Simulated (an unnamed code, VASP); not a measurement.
# SrHBrO in two plane-wave programs

Aim: how closely do two programs agree when they are given the same cell, functional and k mesh? The structure shown is the end of the VASP relaxation below.

Method: plane waves, with VASP 6.6.1 beside it; single point at PBE with D3(BJ) and band structure at PBE with D3(BJ), in the unnamed code.

### Step 1. The starting structure

The cell holds 8 atoms: 2 Br, 2 Sr, 2 H and 2 O. Its edges and angles: a = 5.951 Å, b = 5.951 Å, c = 19.650 Å, α = 90.0°, β = 90.0°, γ = 42.8°. It derives from SrHBrO. As first built, before any earlier steps moved the atoms (in the runner's words): kind sheets cut from a layered crystal; sheets 1. Vacuum lies along c.

Coordinates:

```xyz
8
Lattice="5.9506 0.0000 0.0000 4.3689 4.0400 0.0000 0.0000 0.0000 19.6503" Properties=species:S:1:pos:R:3
Br    4.6693    1.8280   12.1516
Br    3.6499    1.4289    7.4987
Sr    1.5953    0.6245   11.3855
Sr    6.7239    2.6324    8.2648
H     8.4713    3.3165   10.6727
H    10.1674    3.9805    8.9776
O     7.5705    2.9638   10.5402
O     0.7486    0.2931    9.1101
```

### Step 2. VASP: relaxation, PBE with D3(BJ)

This run makes the geometry at which the two programs are then compared.

Lines of VASP's logs that name or quote its potential files are left out.

Contents of INCAR:

```
SYSTEM = SrHBrO
PREC = Normal
ENCUT = 400
EDIFF = 1E-05
NELM = 120
ISMEAR = 0
SIGMA = 0.05
LREAL = .FALSE.
ALGO = Fast
GGA = PE
IVDW = 12
NBANDS = 32
LORBIT = 11
LWAVE = .FALSE.
LCHARG = .FALSE.
KPAR = 4
IBRION = 1
NSW = 40
ISIF = 2
EDIFFG = -0.03
POTIM = 0.3
MAXMIX = 40
IDIPOL = 3
LDIPOL = .TRUE.
DIPOL = 0.5 0.5 0.5
```

Contents of POSCAR:

```
SrHBrO
1.0
    5.9505773880      0.0000000000      0.0000000000
    4.3689443940      4.0400118980      0.0000000000
    0.0000000000      0.0000000000     19.6503130456
Br Sr H O
2 2 2 2
Direct
    0.4530826439      0.4530826439      0.6183284855
    0.3530763191      0.3530763191      0.3816715145
    0.1544684337      0.1544684337      0.5795678698
    0.6516905293      0.6516905293      0.4204321302
    0.8211092141      0.8211092141      0.5428932408
    0.9850497489      0.9850497489      0.4571067592
    0.7338535701      0.7338535701      0.5362112426
    0.0723053929      0.0723053929      0.4637887574
```

Contents of KPOINTS:

```
Automatic mesh
0
Gamma
6 6 1
0 0 0
```

The projector-augmented-wave data sets are Br, Sr_sv, H and O (PBE family, release 64).

Command:

```bash
$ mpirun -np 4 vasp_std
```

Numbers of over 12 decimals in the logs are rounded to 6 here.

Output:

```text
[banner, memory and clock lines left out]
running    4 mpi-ranks, on    1 nodes
 distrk:  each k-point on    1 cores,    4 groups
 distr:  one band on    1 cores,    1 groups

 POSCAR found type information on POSCAR BrSrH O
 POSCAR found :  4 types and       8 ions
 LDA part: xc-table for (Slater+PW92), standard interpolation
 POSCAR, INCAR and KPOINTS ok, starting setup
 FFT: planning ... GRIDC
 FFT: planning ... GRID_SOFT
 FFT: planning ... GRID
 WAVECAR not read
 entering main loop
       N       E                     dE             d eps       ncg     rms          rms(c)
DAV:   1     0.377729835896E+03    0.37773E+03   -0.17399E+04   960   0.943E+02
DAV:   2     0.155672261707E+02   -0.36216E+03   -0.35033E+03  1168   0.252E+02
DAV:   3    -0.423845514575E+02   -0.57952E+02   -0.57709E+02  1248   0.974E+01
DAV:   4    -0.441914923575E+02   -0.18069E+01   -0.18022E+01  1008   0.195E+01
DAV:   5    -0.443210715150E+02   -0.12958E+00   -0.12956E+00  1440   0.372E+00    0.231E+01
RMM:   6    -0.389227306738E+02    0.53983E+01   -0.20391E+01   832   0.163E+01    0.153E+01
RMM:   7    -0.388563237969E+02    0.66407E-01   -0.36866E+00   930   0.616E+00    0.101E+01
RMM:   8    -0.387699433818E+02    0.86380E-01   -0.77681E-01   905   0.437E+00    0.208E+00
RMM:   9    -0.387855520665E+02   -0.15609E-01   -0.27297E-01  1202   0.169E+00    0.750E-01
RMM:  10    -0.387908122403E+02   -0.52602E-02   -0.63571E-02  1163   0.977E-01    0.494E-01
RMM:  11    -0.387911712806E+02   -0.35904E-03   -0.30517E-02  1233   0.600E-01    0.254E-01
RMM:  12    -0.387923576792E+02   -0.11864E-02   -0.14928E-02  1318   0.371E-01    0.133E-01
RMM:  13    -0.387938910680E+02   -0.15334E-02   -0.87378E-03  1268   0.323E-01    0.874E-02
RMM:  14    -0.387946392006E+02   -0.74813E-03   -0.38078E-03  1283   0.226E-01    0.462E-02
RMM:  15    -0.387954753378E+02   -0.83614E-03   -0.20716E-03  1303   0.154E-01    0.328E-02
RMM:  16    -0.387958251012E+02   -0.34976E-03   -0.11123E-03  1273   0.126E-01    0.272E-02
RMM:  17    -0.387960020172E+02   -0.17692E-03   -0.61662E-04  1250   0.914E-02    0.213E-02
RMM:  18    -0.387960917137E+02   -0.89696E-04   -0.32319E-04  1150   0.624E-02    0.823E-03
WARNING in EDDRMM: call to ZHEGV failed, returncode =   6  3     13
RMM:  19    -0.387962080342E+02   -0.11632E-03   -0.17931E-04  1049   0.473E-02    0.944E-03
RMM:  20    -0.387963049404E+02   -0.96906E-04   -0.10429E-04  1021   0.369E-02    0.204E-03
RMM:  21    -0.387963540339E+02   -0.49094E-04   -0.56151E-05   846   0.269E-02    0.254E-03
RMM:  22    -0.387963722445E+02   -0.18211E-04   -0.31555E-05   726   0.205E-02    0.211E-03
RMM:  23    -0.387963735989E+02   -0.13545E-05   -0.19341E-05   634   0.163E-02
   1 F= -.39661246E+02 E0= -.39661246E+02  d E =-.396612E+02
[...]
2 F= -.39661433E+02 E0= -.39661433E+02  d E =-.187757E-03
[...]
3 F= -.39661568E+02 E0= -.39661568E+02  d E =-.134457E-03
[...]
4 F= -.39661747E+02 E0= -.39661747E+02  d E =-.179501E-03
 BRION: g(F)=  0.134E-03 g(S)=  0.000E+00 retain N=  2 mean eig= 0.77
 eig:   0.774  0.774
 bond charge predicted
       N       E                     dE             d eps       ncg     rms          rms(c)
DAV:   1    -0.387969912359E+02   -0.17156E-03   -0.14407E-01   992   0.197E+00    0.140E-01
RMM:   2    -0.387973217576E+02   -0.33052E-03   -0.38218E-03   835   0.322E-01    0.707E-02
RMM:   3    -0.387973752561E+02   -0.53498E-04   -0.43057E-04   961   0.101E-01    0.585E-02
RMM:   4    -0.387973877159E+02   -0.12460E-04   -0.74015E-05   804   0.344E-02    0.578E-02
RMM:   5    -0.387973938837E+02   -0.61678E-05   -0.17604E-05   578   0.172E-02
   5 F= -.39662300E+02 E0= -.39662300E+02  d E =-.552873E-03
 BRION: g(F)=  0.103E-03 g(S)=  0.000E+00 retain N=  2 mean eig= 3.06
 eig:   3.061  3.061
 reached required accuracy - stopping structural energy minimisation
```

Parts of OUTCAR (step 2):

```text
ion  position               nearest neighbor table
   1  0.453  0.453  0.618-   3 3.20   3 3.20   3 3.40
   2  0.353  0.353  0.382-   4 3.20   4 3.20   4 3.40
   3  0.154  0.154  0.580-   8 2.45   7 2.49   7 2.49   5 2.94   5 2.94   1 3.20   1 3.20   1 3.40
                             4 3.81   4 3.81
   4  0.652  0.652  0.420-   7 2.45   8 2.49   8 2.49   6 2.94   6 2.94   2 3.20   2 3.20   2 3.40
                             3 3.81   3 3.81
   5  0.821  0.821  0.543-   7 0.98   3 2.94   3 2.94
   6  0.985  0.985  0.457-   8 0.98   4 2.94   4 2.94
   7  0.734  0.734  0.536-   5 0.98   4 2.45   3 2.49   3 2.49
   8  0.072  0.072  0.464-   6 0.98   3 2.45   4 2.49   4 2.49

  LATTYP: Found a base centered orthorhombic cell.
 ALAT       =     4.3385780002
 B/A-ratio  =     2.5543295522
 C/A-ratio  =     4.5292058930

 Subroutine GETGRP returns: Found  4 space group operations
 (whereof  2 operations were pure point group operations)

The static configuration has the point symmetry C_1h.
 The point group associated with its full space group is C_2h.

 Found     13 irreducible k-points:

   k-points           NKPTS =     13   k-points in BZ     NKDIM =     13   number of bands    NBANDS=     32

   dimension x,y,z NGX =    30 NGY =   30 NGZ =   96
   dimension x,y,z NGXF=    60 NGYF=   60 NGZF=  192

   ENCUT  =  400.0 eV  29.40 Ry    5.42 a.u.   9.70  9.70 32.04*2*pi/ulx,y,z

   NELECT =      48.0000    total number of electrons

 k-points in reciprocal lattice and weights: Automatic mesh
   0.00000000  0.00000000  0.00000000       0.028
   0.16666667  0.00000000  0.00000000       0.111
   0.33333333  0.00000000  0.00000000       0.111
   0.50000000  0.00000000  0.00000000       0.056
   0.16666667  0.16666667  0.00000000       0.056
   0.33333333  0.16666667  0.00000000       0.111
   0.50000000  0.16666667  0.00000000       0.111
  -0.33333333  0.16666667  0.00000000       0.111
  -0.16666667  0.16666667  0.00000000       0.056
   0.33333333  0.33333333  0.00000000       0.056
   0.50000000  0.33333333  0.00000000       0.111
  -0.33333333  0.33333333  0.00000000       0.056
   0.50000000  0.50000000  0.00000000       0.028

 Edisp (eV)   -0.86492

 dipolmoment           0.000000      0.000000     -0.000002 electrons x Angstroem

 average (electrostatic) potential at core
       1 -67.3599       2 -67.3599       3 -42.8797       4 -42.8797       5 -41.8961
       6 -41.8951       7 -77.4286       8 -77.4287

 E-fermi :  -3.8800

 k-point     1 :       0.0000    0.0000    0.0000
  band No.  band energies     occupation
    ...
     20      -4.8642      2.00000
     21      -4.7461      2.00000
     22      -4.4432      2.00000
     23      -4.3183      2.00000
     24      -4.1305      2.00000
     25      -0.0283      0.00000
     26       0.7139      0.00000
     27       1.8054      0.00000
     28       2.1497      0.00000
     29       2.2299      0.00000
    ...

 k-point     2 :       0.1667    0.0000    0.0000
  band No.  band energies     occupation
    ...
     20      -4.8214      2.00000
     21      -4.6884      2.00000
     22      -4.5549      2.00000
     23      -4.3956      2.00000
     24      -4.3729      2.00000
     25       0.4263      0.00000
     26       0.9990      0.00000
     27       1.9860      0.00000
     28       2.2332      0.00000
     29       2.3777      0.00000
    ...

 k-point     3 :       0.3333    0.0000    0.0000
  band No.  band energies     occupation
    ...
     20      -4.8877      2.00000
     21      -4.8136      2.00000
     22      -4.6946      2.00000
     23      -4.4001      2.00000
     24      -4.3928      2.00000
     25       1.2453      0.00000
     26       1.5211      0.00000
     27       2.1430      0.00000
     28       2.1832      0.00000
     29       2.2360      0.00000
    ...

 Edisp (eV)   -0.86491

  Total      -4.20315    -3.16292    -1.42084    -0.48096    -0.05920    -0.15121
  in kB     -14.25524   -10.72723    -4.81886    -1.63120    -0.20077    -0.51284
  external pressure =       -9.93 kB  Pullay stress =        0.00 kB

  energy-cutoff  :      400.00
  volume of cell :      472.40
      direct lattice vectors                 reciprocal lattice vectors
     5.950577388  0.000000000  0.000000000     0.168050919 -0.181733406  0.000000000
     4.368944394  4.040011898  0.000000000     0.000000000  0.247524024  0.000000000
     0.000000000  0.000000000 19.650313046     0.000000000  0.000000000  0.050889775

 POSITION                                       TOTAL-FORCE (eV/Angst)
 -----------------------------------------------------------------------------------
      4.66929      1.82799     12.15161        -0.025454     -0.009965     -0.000051
      3.64989      1.42890      7.49871         0.025454      0.009965      0.000051
      1.59526      0.62453     11.38548        -0.004597     -0.001800      0.001037
      6.72391      2.63236      8.26483         0.004597      0.001800     -0.001037
      8.47131      3.31645     10.67274        -0.003511     -0.001375      0.024027
     10.16739      3.98045      8.97758         0.003511      0.001375     -0.024027
      7.57054      2.96381     10.54019        -0.016055     -0.006286      0.010489
      0.74864      0.29309      9.11012         0.016055      0.006286     -0.010489
 -----------------------------------------------------------------------------------
    total drift:                                0.000173      0.000068     -0.000070

  FREE ENERGIE OF THE ION-ELECTRON SYSTEM (eV)
  ---------------------------------------------------
  free  energy   TOTEN  =       -39.6623000990 eV

  energy  without entropy=      -39.6623000990  energy(sigma->0) =      -39.66230010

 reached required accuracy - stopping structural energy minimisation

 vacuum level on the upper side and lower side of the slab         2.038         2.037

 total charge
# of ion       s       p       d       tot
------------------------------------------
    1        1.600   3.283   0.002   4.885
    2        1.600   3.283   0.002   4.885
    3        2.004   5.771   0.193   7.968
    4        2.004   5.771   0.193   7.968
    5        0.617   0.116   0.000   0.733
    6        0.617   0.116   0.000   0.733
    7        1.580   3.578   0.000   5.158
    8        1.580   3.578   0.000   5.158
--------------------------------------------------
tot         11.603  25.496   0.389  37.489

[... 3 further parts left out ...]
```

The run keeps the 4 symmetry operations of its start, so it cannot find a distortion of lower symmetry.

### Step 3. The unnamed code: single point, PBE with D3(BJ)

The unnamed code runs on its default PAW (the set named soft_2) files.

The same cell, functional, mesh and smearing now go to the unnamed code, which takes its cutoff from its data sets.

Contents of input.yaml:

```yaml
crystal:
  lattice:
    - [5.95057739, 0.0, 0.0]
    - [4.36894439, 4.0400119, 0.0]
    - [0.0, 0.0, 19.65031305]
  atoms:
    - { symbol: Br, position: [0.45247145, 0.45247145, 0.61839257] }
    - { symbol: Br, position: [0.35368751, 0.35368751, 0.38160743] }
    - { symbol: Sr, position: [0.15458683, 0.15458683, 0.5794046] }
    - { symbol: Sr, position: [0.65157213, 0.65157213, 0.4205954] }
    - { symbol: H, position: [0.8209011, 0.8209011, 0.54313312] }
    - { symbol: H, position: [0.98525786, 0.98525786, 0.45686688] }
    - { symbol: O, position: [0.73361299, 0.73361299, 0.53638813] }
    - { symbol: O, position: [0.07254597, 0.07254597, 0.46361187] }
hamiltonian:
  xc: pbe
  pseudopotentials: { kind: paw }
  dispersion: d3bj
kpoints:
  mp_grid: { grid: [6, 6, 1] }
scf:
  occupations: { method: gaussian, width: 0.05 }
  n_extra_bands: 6
efield:
  axis: 3
  dipole_correction: true
  ramp_width: 0.04
output:
  forces: true
  eigenvalues: true
```

Command:

```bash
$ dft run input.yaml --threads 4 --pin off --max-ram 9216MiB --backend cpu --events-out ev --progress --plain --runs-dir out
```

Output:

```text
scf.n_extra_bands = 6 over 24 filled bands (N_el = 48.0): the run solves 30 bands
Engine: dft, aarch64-unknown-linux-gnu
Pseudopotentials: kind: paw
Pseudopotential: Br, paw, valence charge 7, recommended cutoff 420 eV (normal), Br.paw
Pseudopotential: Sr, paw, valence charge 10, recommended cutoff 420 eV (normal), Sr.paw
Pseudopotential: H, paw, valence charge 1, recommended cutoff 420 eV (normal), H.paw
Pseudopotential: O, paw, valence charge 6, recommended cutoff 420 eV (normal), O.paw
Functional definition: PBE
  parameter kappa = 0.804
  parameter beta = 0.066725
  exchange = pbe_x(kappa = kappa, mu = beta*pi^2/3)
  correlation = pbe_c(beta = beta)
Crystal: 8 atoms, lattice volume = 472.401 Å³
Basis set: ecut = 420 eV, 9249 PW (Γ), exchange–correlation on 80×80×270 points (8 copies of the dense FFT grid, shifted against one another)
Bands: 30, of which v1, the nominal top of the filled ones, is band 24 counted from 1 (23 counted from 0)
Symmetry: 2 space group operations
k-points: 13 of 36 (time reversal used)
Non-local potential: Br, projectors of the file, l = 0: 2, l = 1: 2, l = 2: 2
Non-local potential: Sr, projectors of the file, l = 0: 3, l = 1: 2, l = 2: 2
Non-local potential: H, projectors of the file, l = 0: 2, l = 1: 1
Non-local potential: O, projectors of the file, l = 0: 2, l = 1: 2, l = 2: 1
PAW form: soft (Blöchl's): semilocal exchange-correlation on the pseudo side does not see the compensation charge
PAW one-centre angular grid: Br, 110 points (default); XC on 64 Gauss nodes
PAW one-centre angular grid: Sr, 110 points (default); XC on 64 Gauss nodes
PAW one-centre angular grid: H, 110 points (default); XC on 64 Gauss nodes
PAW one-centre angular grid: O, 110 points (default); XC on 64 Gauss nodes
Initial density: superposition of atomic densities (neutral atoms: chi_scale 0, normalization atom), corrected by the library's trained network
Initial wavefunctions: pseudopotential atomic-orbital guess
Functional: x = pbe(κ = 0.804, μ = 0.219515), c = pbe(β = 0.066725)
SCF iter   1: F=—  HF=-13832.876717 eV  |F-HF|=—  |Δ(HF+E_count)|=         —  Δρ=1.02e-3  dr2=6.37e-3  ethr=1.77e-3  p=0.000 e·Å  D=3.85e-14 V/Å  ΔV_dip=-0.00 eV  dr2_dipole=7.79e-8  V_vac-E_F(+/−)=4.07/4.07 eV  ⟨swp⟩=13.6  Hψ=2866  notcnv=0
efield: sawtooth ramp at fractional position 0.9800 (placed from the atoms, in the widest stretch of the axis that holds none; the zero of the levels goes with the place), width 0.0400; the density the first Hamiltonian is built on has a dipole p = 0.000 e·Å; the dipole correction subtracts the counter field D = 3.85e-14 V/Å, which shifts the + side's vacuum level by -0.00 eV against the − side's; the planar-averaged density in the ramp window peaks in size at 4.3e-6 e/Å³
preconditioner: auto → Resta (q_TF=auto, 1.864 Å⁻¹)  ε∞=1.7  [insulator: Δε(μ)=4.120 eV  Ē_g=13.572 eV  σ=0.050 eV  W_gap=1.00  n_scr=56 (ndim 8)  ℏωp=11.3 eV  f_vac=0.610  D(μ)=0.00/eV (n_scr^D=0)  ε∞_Penn≈1.7  vacuum switching on, ρ_ref=1.3e-2 e/Å³]
SCF iter   2: F=—  HF=-13832.881289 eV  |F-HF|=—  |Δ(HF+E_count)|=   4.57e-3  Δρ=7.76e-4  dr2=2.58e-3  ethr=1.33e-5  p=0.000 e·Å  D=7.74e-5 V/Å  ΔV_dip=-0.00 eV  dr2_dipole=6.22e-8  V_vac-E_F(+/−)=4.09/4.09 eV  ⟨swp⟩=3.1  Hψ=1012  notcnv=0  defer=18
SCF iter   3: F=—  HF=-13832.881120 eV  |F-HF|=—  |Δ(HF+E_count)|=   1.69e-4  Δρ=2.59e-4  dr2=3.46e-4  ethr=5.38e-6  p=0.000 e·Å  D=2.87e-5 V/Å  ΔV_dip=-0.00 eV  dr2_dipole=6.89e-9  V_vac-E_F(+/−)=4.11/4.11 eV  ⟨swp⟩=2.0  Hψ=648  notcnv=0  defer=18
SCF iter   4: F=—  HF=-13832.881509 eV  |F-HF|=—  |Δ(HF+E_count)|=   3.89e-4  Δρ=7.24e-5  dr2=3.64e-5  ethr=7.21e-7  p=-0.000 e·Å  D=-2.42e-5 V/Å  ΔV_dip=0.00 eV  dr2_dipole=7.38e-9  V_vac-E_F(+/−)=4.14/4.14 eV  ⟨swp⟩=2.0  Hψ=689  notcnv=0  defer=18
SCF iter   5: F=—  HF=-13832.881533 eV  |F-HF|=—  |Δ(HF+E_count)|=   2.43e-5  Δρ=3.47e-5  dr2=6.60e-6  ethr=7.58e-8  p=-0.000 e·Å  D=-3.42e-6 V/Å  ΔV_dip=0.00 eV  dr2_dipole=4.42e-11  V_vac-E_F(+/−)=4.15/4.14 eV  ⟨swp⟩=2.2  Hψ=591  notcnv=0  defer=19
SCF iter   6: F=—  HF=-13832.881535 eV  |F-HF|=—  |Δ(HF+E_count)|=   1.81e-6  Δρ=2.18e-5  dr2=1.89e-6  ethr=1.37e-8  p=-0.000 e·Å  D=-4.77e-6 V/Å  ΔV_dip=0.00 eV  dr2_dipole=5.42e-10  V_vac-E_F(+/−)=4.15/4.15 eV  ⟨swp⟩=2.0  Hψ=655  notcnv=0  defer=19
SCF iter   7: F=—  HF=-13832.881535 eV  |F-HF|=—  |Δ(HF+E_count)|=   3.06e-7  Δρ=5.99e-6  dr2=1.32e-7  ethr=3.95e-9  p=0.000 e·Å  D=2.41e-7 V/Å  ΔV_dip=-0.00 eV  dr2_dipole=5.07e-12  V_vac-E_F(+/−)=4.15/4.15 eV  ⟨swp⟩=2.0  Hψ=651  notcnv=0  defer=19
SCF iter   8: F=-13832.881535 eV  HF=-13832.881535 eV  |F-HF|=2.86e-8  |Δ(HF+E_count)|=   5.65e-8  Δρ=1.23e-6  dr2=5.83e-9  ethr=2.08e-10  p=0.000 e·Å  D=3.38e-7 V/Å  ΔV_dip=-0.00 eV  dr2_dipole=1.68e-12  V_vac-E_F(+/−)=4.15/4.15 eV  ⟨swp⟩=14.8  Hψ=2118  notcnv=0
SCF 1 converged in 8 iterations: F = -13832.881535 eV  dr2 = 5.83e-9
  greatest PAW one-centre occupation: 0.987 electrons in one spin orbital (limit 2), on the Sr atom at site 3 (counted from 0), in its partial waves of l = 0
SCF converged after 8 iterations
Free energy (F): -13832.881535 eV
Harris-Foulkes:  -13832.881535 eV  (|F-HF|=2.86e-8)
Internal energy: -13832.881535 eV  (E = F + TS)
E sigma→0 (E₀):  -13832.881535 eV
Fermi energy:    -0.891489 eV
Dipole field:    D = -0.000001 V/Å  (p = -0.000002 e·Å, saw-weighted, corrected)
Work function:   Φ+ = 4.1466 eV   Φ− = 4.1466 eV
Levels:          The Fermi level and band energies are counted from a zero that moves with the ramp; work functions are not
--- Per-component energies (eV) ---
  E_band       = -601.925682
  E_kinetic    = 1135.658865
  E_local      = -16666.337968  (includes V_loc(G=0)·N_el)
  E_nonlocal   = 643.721692
  E_hartree    = 7603.407265
  E_xc         = -1042.310725
  E_vxc        = -743.899080  (∫ρ·V_xc dr)
  E_paw        = -10200.276161  (= ΣΔE_a)
  E_vpaw       = -177.887849  (= ΣTr[D̂ρ^β])
  E_aug_tail   = 0.002512  (compensation charges beyond the density's cutoff)
  E_efield     = 0.000000  (sawtooth field / dipole correction)
  E_vefield    = 0.000000  (∫n·V_field dr)
  E_ewald      = 4694.118012
  E_disp       = -0.865027  (pairwise vdW)
  E_smearing   = -0.000000  (= −TS)
  E_closure    = -0.000000  (closes the sum)
  Σ components = -13832.881535   (vs F -13832.881535, Δ=0.00e0)
--- Forces (eV/Å), atoms counted from 1 ---
  atom   1  Br    -0.01434776    -0.00561703    -0.00331233
  atom   2  Br     0.01434706     0.00561676     0.00331444
  atom   3  Sr    -0.00171092    -0.00066981    -0.04186038
  atom   4  Sr     0.00171047     0.00066963     0.04185758
  atom   5  H     -0.15046691    -0.05890662    -0.00017622
  atom   6  H      0.15048135     0.05891227     0.00017752
  atom   7  O      0.08449327     0.03307845     0.02518862
  atom   8  O     -0.08450000    -0.03308109    -0.02518636
  max |Σ_I F_I| component: 6.57e-6 eV/Å
--- Band table (eV; the first three rows and the last of 13) ---
  k-point 0: bands = [... 20 lower, -3.5563, -3.2564, -3.1305, -2.9462, 1.1632, 1.9002, 3.0294, 3.3466, ... 2 higher]
  k-point 1: bands = [... 20 lower, -3.4995, -3.3666, -3.2099, -3.1863, 1.6165, 2.1847, 3.1957, 3.4495, ... 2 higher]
  k-point 2: bands = [... 20 lower, -3.6264, -3.5071, -3.2138, -3.2056, 2.4346, 2.7091, 3.3414, 3.3794, ... 2 higher]
  k-point 12: bands = [... 20 lower, -3.2395, -3.1874, -3.1735, -3.1448, 2.4639, 2.4796, 2.5929, 3.1465, ... 2 higher]
```

Elapsed: 6.9 s, on 4 threads of Arm Neoverse V1, shared host; peak memory 0.76 GiB.

The column dr2 measures how far the density is from self-consistency, as an energy; F and HF (Harris–Foulkes) agree once it is small.

(Part 1 of 2 ends here.)

[Lines on the potential files, build, host, timing and source positions are cut from VASP's logs without a mark.]

[Logs are printed without paths, hosts, clocks, repeated set-up lines and the standing remarks that a program may print on its own settings, such as how far it seeks lower states.]

[Hosts, paths, dates, database ids (printed as entryN), source tags and the programs' standing remarks are cut or masked in the printed files.]
